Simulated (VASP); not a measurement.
# BaAlGeH (P3m1) in VASP: single point with LDA

Aim: the single point of BaAlGeH with LDA.

Everything below comes from runs of VASP 6.6.1. Logs are shortened: lines on timing, memory, paths and dates and some standing lists are left out, and cuts for length are marked.

## 1. The structure

It takes space group P3m1 (No. 156, trigonal). Conventional cell: a = 4.345 Å, b = 4.345 Å, c = 5.216 Å, α = 90.00°, β = 90.00°, γ = 120.00°. Ba (site symmetry 3m) is surrounded by 3 H at 2.60 Å. Around Al (site symmetry 3m) lie 1 H at 1.73 Å. Around Ge (site symmetry 3m) lie 3 Al at 2.55 Å. H (site symmetry 3m) has 1 Al at 1.73 Å as nearest neighbours.

## 2. Single point, LDA

Contents of INCAR:

```
SYSTEM = BaAlGeH
PREC     = Accurate       ! precision mode
ENCUT    = 520            ! plane-wave cutoff, eV
EDIFF    = 1E-6           ! SCF threshold, eV
ISMEAR   = 0              ! smearing method
SIGMA    = 0.1            ! smearing width, eV
LREAL    = .FALSE.        ! projectors in reciprocal space
LASPH    = .TRUE.         ! aspherical terms in the spheres
NELM     = 100            ! most SCF steps
ALGO     = Fast           ! electronic algorithm
ISIF     = 2              ! what is computed and relaxed
LWAVE    = .FALSE.        ! write WAVECAR
LCHARG   = .FALSE.        ! write CHGCAR
GGA      = CA             ! functional
NBANDS   = 22             ! bands
```

Contents of KPOINTS:

```
regular mesh
0
G
  6 6 4
  0 0 0
```

Contents of POSCAR:

```
BaAlGeH
1.0
    4.3448392139      0.0000000000      0.0000000000
   -2.1724196070      3.7627411346      0.0000000000
    0.0000000000      0.0000000000      5.2160600000
Ba Al Ge H
1 1 1 1
Direct
    0.0000000000      0.0000000000      0.0000000000
    0.6666666667      0.3333333333      0.5395000000
    0.3333333333      0.6666666667      0.4551000000
    0.6666666667      0.3333333333      0.8703000000
```

Potentials or basis: VASP PAW LDA potentials, release 64 (Ba_sv, Al, Ge_d, H).

Launch:

```console
$ cat potpaw_LDA.64/Ba_sv/POTCAR potpaw_LDA.64/Al/POTCAR potpaw_LDA.64/Ge_d/POTCAR potpaw_LDA.64/H/POTCAR > POTCAR
$ mpirun -np 1 vasp_std > vasp.out
```

OUTCAR:

```text
SYSTEM = BaAlGeH
   PREC = Accurate
   ENCUT = 520
   EDIFF = 1E-6
   ISMEAR = 0
   LREAL = .FALSE.
   LASPH = .TRUE.
   NELM = 100
   ISIF = 2
   GGA = CA

 ion  position               nearest neighbor table
   1  0.000  0.000  0.000-   4 2.60   4 2.60   4 2.60   3 3.45   3 3.45   3 3.45   2 3.47   2 3.47
                             2 3.47   2 3.77   2 3.77   2 3.77   3 3.79   3 3.79   3 3.79
   2  0.667  0.333  0.539-   4 1.73   3 2.55   3 2.55   3 2.55   1 3.47   1 3.47   1 3.47   1 3.77
                             1 3.77   1 3.77
   3  0.333  0.667  0.455-   2 2.55   2 2.55   2 2.55   1 3.45   1 3.45   1 3.45   1 3.79   1 3.79
                             1 3.79
   4  0.667  0.333  0.870-   2 1.73   1 2.60   1 2.60   1 2.60

  LATTYP: Found a hexagonal cell.
 ALAT       =     4.3448392139
 C/A-ratio  =     1.2005185332

  Lattice vectors:

 A1 = (   4.3448392139,   0.0000000000,   0.0000000000)
 A2 = (  -2.1724196070,   3.7627411346,   0.0000000000)
 A3 = (   0.0000000000,   0.0000000000,   5.2160600000)

Analysis of symmetry for initial positions (statically):
=====================================================================
 Subroutine PRICEL returns:
 Original cell was already a primitive cell.

 Routine SETGRP: Setting up the symmetry group for a
 hexagonal supercell.

 Subroutine GETGRP returns: Found  6 space group operations
 (whereof  6 operations were pure point group operations)
 out of a pool of 24 trial point group operations.

The static configuration has the point symmetry C_3v.

Analysis of symmetry for dynamics (positions and initial velocities):
=====================================================================
 Subroutine PRICEL returns:
 Original cell was already a primitive cell.

 Routine SETGRP: Setting up the symmetry group for a
 hexagonal supercell.

 Subroutine GETGRP returns: Found  6 space group operations
 (whereof  6 operations were pure point group operations)
 out of a pool of 24 trial point group operations.

The dynamic configuration has the point symmetry C_3v.

 Subroutine INISYM returns: Found  6 space group operations
 (whereof  6 operations are pure point group operations),
 and found     1 'primitive' translations

----------------------------------------------------------------------------------------

                                     Primitive cell

  volume of cell :      85.2748

  direct lattice vectors                    reciprocal lattice vectors
     4.344839214  0.000000000  0.000000000     0.230158114  0.132881849  0.000000000
    -2.172419607  3.762741135  0.000000000     0.000000000  0.265763698  0.000000000
     0.000000000  0.000000000  5.216060000     0.000000000  0.000000000  0.191715586

  length of vectors
     4.344839214  4.344839214  5.216060000     0.265763698  0.265763698  0.191715586

  position of ions in fractional coordinates (direct lattice)
     0.000000000  0.000000000  0.000000000
     0.666666667  0.333333333  0.539500000
     0.333333333  0.666666667  0.455100000
     0.666666667  0.333333333  0.870300000

  ion indices of the primitive-cell ions
   primitive index   ion index
                 1           1
                 2           2
                 3           3
                 4           4

----------------------------------------------------------------------------------------

 KPOINTS: regular mesh

Automatic generation of k-mesh.
 Grid dimensions read from file:
 generate k-points for:    6    6    4

 Generating k-lattice:

  Cartesian coordinates                     Fractional coordinates (reciprocal lattice)
     0.038359686  0.022146975  0.000000000     0.166666667 -0.000000000  0.000000000
     0.000000000  0.044293950  0.000000000     0.000000000  0.166666667  0.000000000
     0.000000000  0.000000000  0.047928897     0.000000000  0.000000000  0.250000000

  Length of vectors
     0.044293950  0.044293950  0.047928897

  Shift w.r.t. Gamma in fractional coordinates (k-lattice)
     0.000000000  0.000000000  0.000000000

 Subroutine IBZKPT returns following result:
 ===========================================

 Found     24 irreducible k-points:

 Following reciprocal coordinates:
            Coordinates               Weight
  0.000000  0.000000  0.000000      1.000000
  0.166667 -0.000000  0.000000      6.000000
  0.333333 -0.000000  0.000000      6.000000
  0.500000  0.000000  0.000000      3.000000
  0.166667  0.166667  0.000000      6.000000
  0.333333  0.166667  0.000000     12.000000
[... 16 lines left out ...]
  0.333333  0.166667  0.500000     12.000000
  0.333333  0.333333  0.500000      2.000000
   k-points           NKPTS =     24   k-points in BZ     NKDIM =     24   number of bands    NBANDS=     22
   number of dos      NEDOS =    301   number of ions     NIONS =      4
   total plane-waves  NPLWV =  40960
   dimension x,y,z NGX =    32 NGY =   32 NGZ =   40
   dimension x,y,z NGXF=    64 NGYF=   64 NGZF=   80
   ions per type =               1   1   1   1
   NGX,Y,Z   is equivalent  to a cutoff of  12.24, 12.24, 12.75 a.u.
   NGXF,Y,Z  is equivalent  to a cutoff of  24.49, 24.49, 25.50 a.u.
 SYSTEM =  BaAlGeH
   PREC   = accura    normal or accurate (medium, high low for compatibility)
   ISTART =      0    job   : 0-new  1-cont  2-samecut
   ICHARG =      2    charge: 1-file 2-atom 10-const
   ISPIN  =      1    spin polarized calculation?
   LNONCOLLINEAR =      F non collinear calculations
   LSORBIT =      F    spin-orbit coupling
   LASPH  =      T    aspherical Exc in radial PAW
   ENCUT  =  520.0 eV  38.22 Ry    6.18 a.u.   8.08  8.08  9.70*2*pi/ulx,y,z
   NELM   =    100;   NELMIN=  2; NELMDL= -5     # of ELM steps
   EDIFF  = 0.1E-05   stopping-criterion for ELM
[... 8 lines left out ...]
   TEBEG  =    0.0;   TEEND  =   0.0 temperature during run
   PSTRESS=    0.0 pullay stress
   NELECT =      28.0000    total number of electrons
   NUPDOWN=      -1.0000    fix difference up-down
   EMIN   =  10.00;   EMAX   =-10.00  energy-range for DOS
   EFERMI =   0.00;   METHOD = LEGACY
   ISMEAR =     0;   SIGMA  =   0.10  broadening in eV -4-tet -1-fermi 0-gaus
   EFERMI_NEDOS =   21; number of points for ismear=-14 and -15
   IALGO  =     68    algorithm
   IMIX   =      4    mixing-type and parameters
     AMIX     =   0.40;   BMIX     =  1.00
     AMIX_MAG =   1.60;   BMIX_MAG =  1.00
  volume/ion in A,a.u.               =      21.32       143.87
  Fermi-wavevector in a.u.,A,eV,Ry     =   1.129416  2.134287 17.355329  1.275581
  Thomas-Fermi vector in A             =   2.266109
   LORBIT       =      0    0 simple, 1 ext, 2 COOP (PROOUT), +10 PAW based schemes
   GGA     = CA    functional components
   LHFCALC =     F    Hartree Fock is set to
   AEXX    =    0.0000 exact exchange contribution
   IVDW    =     0    specifies the selected vdW correction
   LEPSILON=     F    determine dielectric tensor
   LRPA    =     F    only Hartree local field effects (RPA)
 non-spin polarized calculation
 RMM-DIIS sequential band-by-band and
 Gauss-broadening in eV      SIGMA  =   0.10
  energy-cutoff  :      520.00
  volume of cell :       85.27
 maximum number of plane-waves:      2312
   NGX = 17   NGY = 17   NGZ = 19

 number of electron      28.0000001 magnetization

 Free energy of the ion-electron system (eV)
  ---------------------------------------------------
  ext. energy  EPLUGINS =         0.00000000
  ---------------------------------------------------
  free energy    TOTEN  =       -17.39802471 eV

  energy without entropy =      -17.39802471  energy(sigma->0) =      -17.39802471

 E-fermi :   3.8209     XC(G=0):  -9.6631

 val. band max:        3.4419855076   @ k =   0.0000   0.0000   0.5000
 cond. band min:       4.2155972356   @ k =   0.5000   0.0000   0.0000
 fundamental gap:      0.7736117280
 Fermi energy:         3.8209249296

 k-point     1 :       0.0000    0.0000    0.0000
  band No.  band energies     occupation
      1     -23.8467      2.00000
      2     -20.0301      2.00000
      3     -20.0301      2.00000
      4     -19.9917      2.00000
      5     -19.9917      2.00000
      6     -19.9893      2.00000
[... 14 lines left out ...]
     21       7.7710      0.00000
     22       7.8760      0.00000

 k-point     2 :       0.1667   -0.0000    0.0000
  band No.  band energies     occupation
      1     -23.8348      2.00000
      2     -20.0302      2.00000
      3     -20.0294      2.00000
      4     -19.9920      2.00000
      5     -19.9917      2.00000
      6     -19.9889      2.00000
[... 14 lines left out ...]
     21       8.5734      0.00000
     22       8.7881      0.00000

 k-point     3 :       0.3333   -0.0000    0.0000
  band No.  band energies     occupation
      1     -23.8106      2.00000
      2     -20.0303      2.00000
      3     -20.0279      2.00000
      4     -19.9926      2.00000
      5     -19.9918      2.00000
      6     -19.9880      2.00000
[... 14 lines left out ...]
     21      10.2111      0.00000
     22      10.9243      0.00000

 k-point     4 :       0.5000    0.0000    0.0000
  band No.  band energies     occupation
      1     -23.7985      2.00000
      2     -20.0304      2.00000
      3     -20.0272      2.00000
      4     -19.9929      2.00000
      5     -19.9919      2.00000
      6     -19.9875      2.00000
[... 14 lines left out ...]
     21      11.4642      0.00000
     22      11.8627      0.00000

 k-point     5 :       0.1667    0.1667    0.0000
  band No.  band energies     occupation
      1     -23.8167      2.00000
      2     -20.0301      2.00000
      3     -20.0285      2.00000
      4     -19.9924      2.00000
      5     -19.9919      2.00000
      6     -19.9882      2.00000
[... 417 lines left out ...]
 k-point    22 :       0.1667    0.1667    0.5000
  band No.  band energies     occupation
      1     -23.8141      2.00000
      2     -20.0302      2.00000
      3     -20.0285      2.00000
      4     -19.9922      2.00000
      5     -19.9918      2.00000
      6     -19.9880      2.00000
[... 14 lines left out ...]
     21       9.5624      0.00000
     22      10.1550      0.00000

 k-point    23 :       0.3333    0.1667    0.5000
  band No.  band energies     occupation
      1     -23.7963      2.00000
      2     -20.0300      2.00000
      3     -20.0277      2.00000
      4     -19.9925      2.00000
      5     -19.9918      2.00000
      6     -19.9873      2.00000
[... 14 lines left out ...]
     21       9.7496      0.00000
     22       9.9079      0.00000

 k-point    24 :       0.3333    0.3333    0.5000
  band No.  band energies     occupation
      1     -23.7904      2.00000
      2     -20.0292      2.00000
      3     -20.0282      2.00000
      4     -19.9927      2.00000
      5     -19.9916      2.00000
      6     -19.9870      2.00000
[... 14 lines left out ...]
     21       8.7925      0.00000
     22       9.8609      0.00000

------------------------ aborting loop because EDIFF is reached ----------------------------------------

  FORCE on cell =-STRESS in cart. coord.  units (eV):
  Direction    XX          YY          ZZ          XY          YZ          ZX
  --------------------------------------------------------------------------------------
  -------------------------------------------------------------------------------------
  Total       -1.2240216     -1.2240216     -1.1961327      0.0000000      0.0000000      0.0000000
  in kB      -22.9974158    -22.9974158    -22.4734284      0.0000000      0.0000000      0.0000000
  external PRESSURE =     -22.8227534 kB  Pullay stress =       0.0000000 kB

 VOLUME and BASIS-vectors are now :
 -----------------------------------------------------------------------------
  energy-cutoff  :      520.00
  volume of cell :       85.27
      direct lattice vectors                 reciprocal lattice vectors
     4.344839214  0.000000000  0.000000000     0.230158114  0.132881849  0.000000000
    -2.172419607  3.762741135  0.000000000     0.000000000  0.265763698  0.000000000
     0.000000000  0.000000000  5.216060000     0.000000000  0.000000000  0.191715586

 POSITION                                       TOTAL-FORCE (eV/Angst)
 -----------------------------------------------------------------------------------
      0.00000      0.00000      0.00000         0.000000      0.000000      0.016168
      2.17242      1.25425      2.81406         0.000000      0.000000     -0.094221
     -0.00000      2.50849      2.37383        -0.000000      0.000000     -0.018797
      2.17242      1.25425      4.53954         0.000000      0.000000      0.096850
 -----------------------------------------------------------------------------------
    total drift:                                0.000000     -0.000001     -0.001108

  FREE ENERGIE OF THE ION-ELECTRON SYSTEM (eV)
  ---------------------------------------------------
  free  energy   TOTEN  =       -17.3980247058 eV

  energy  without entropy=      -17.3980247053  energy(sigma->0) =      -17.39802471
```

Wall time 55 s (1 thread of AMD EPYC 9R45 (Zen 5), shared host); peak memory 0.18 GiB.

Results:

- Free energy: -17.3980 eV
- Pressure: -2.3 GPa
- Largest force: 0.097 eV/Å
- Band gap on the k mesh: 0.77 eV, indirect (least direct gap 1.25 eV)

Forces in eV/Å, atoms in the order of the input:
```
Ba   0.000  0.000  0.016
Al   0.000  0.000 -0.094
Ge   0.000  0.000 -0.019
H    0.000  0.000  0.097
```

Caveat: spin-orbit coupling is left out, which moves the levels of the heavy elements. A k mesh can miss the band edges.
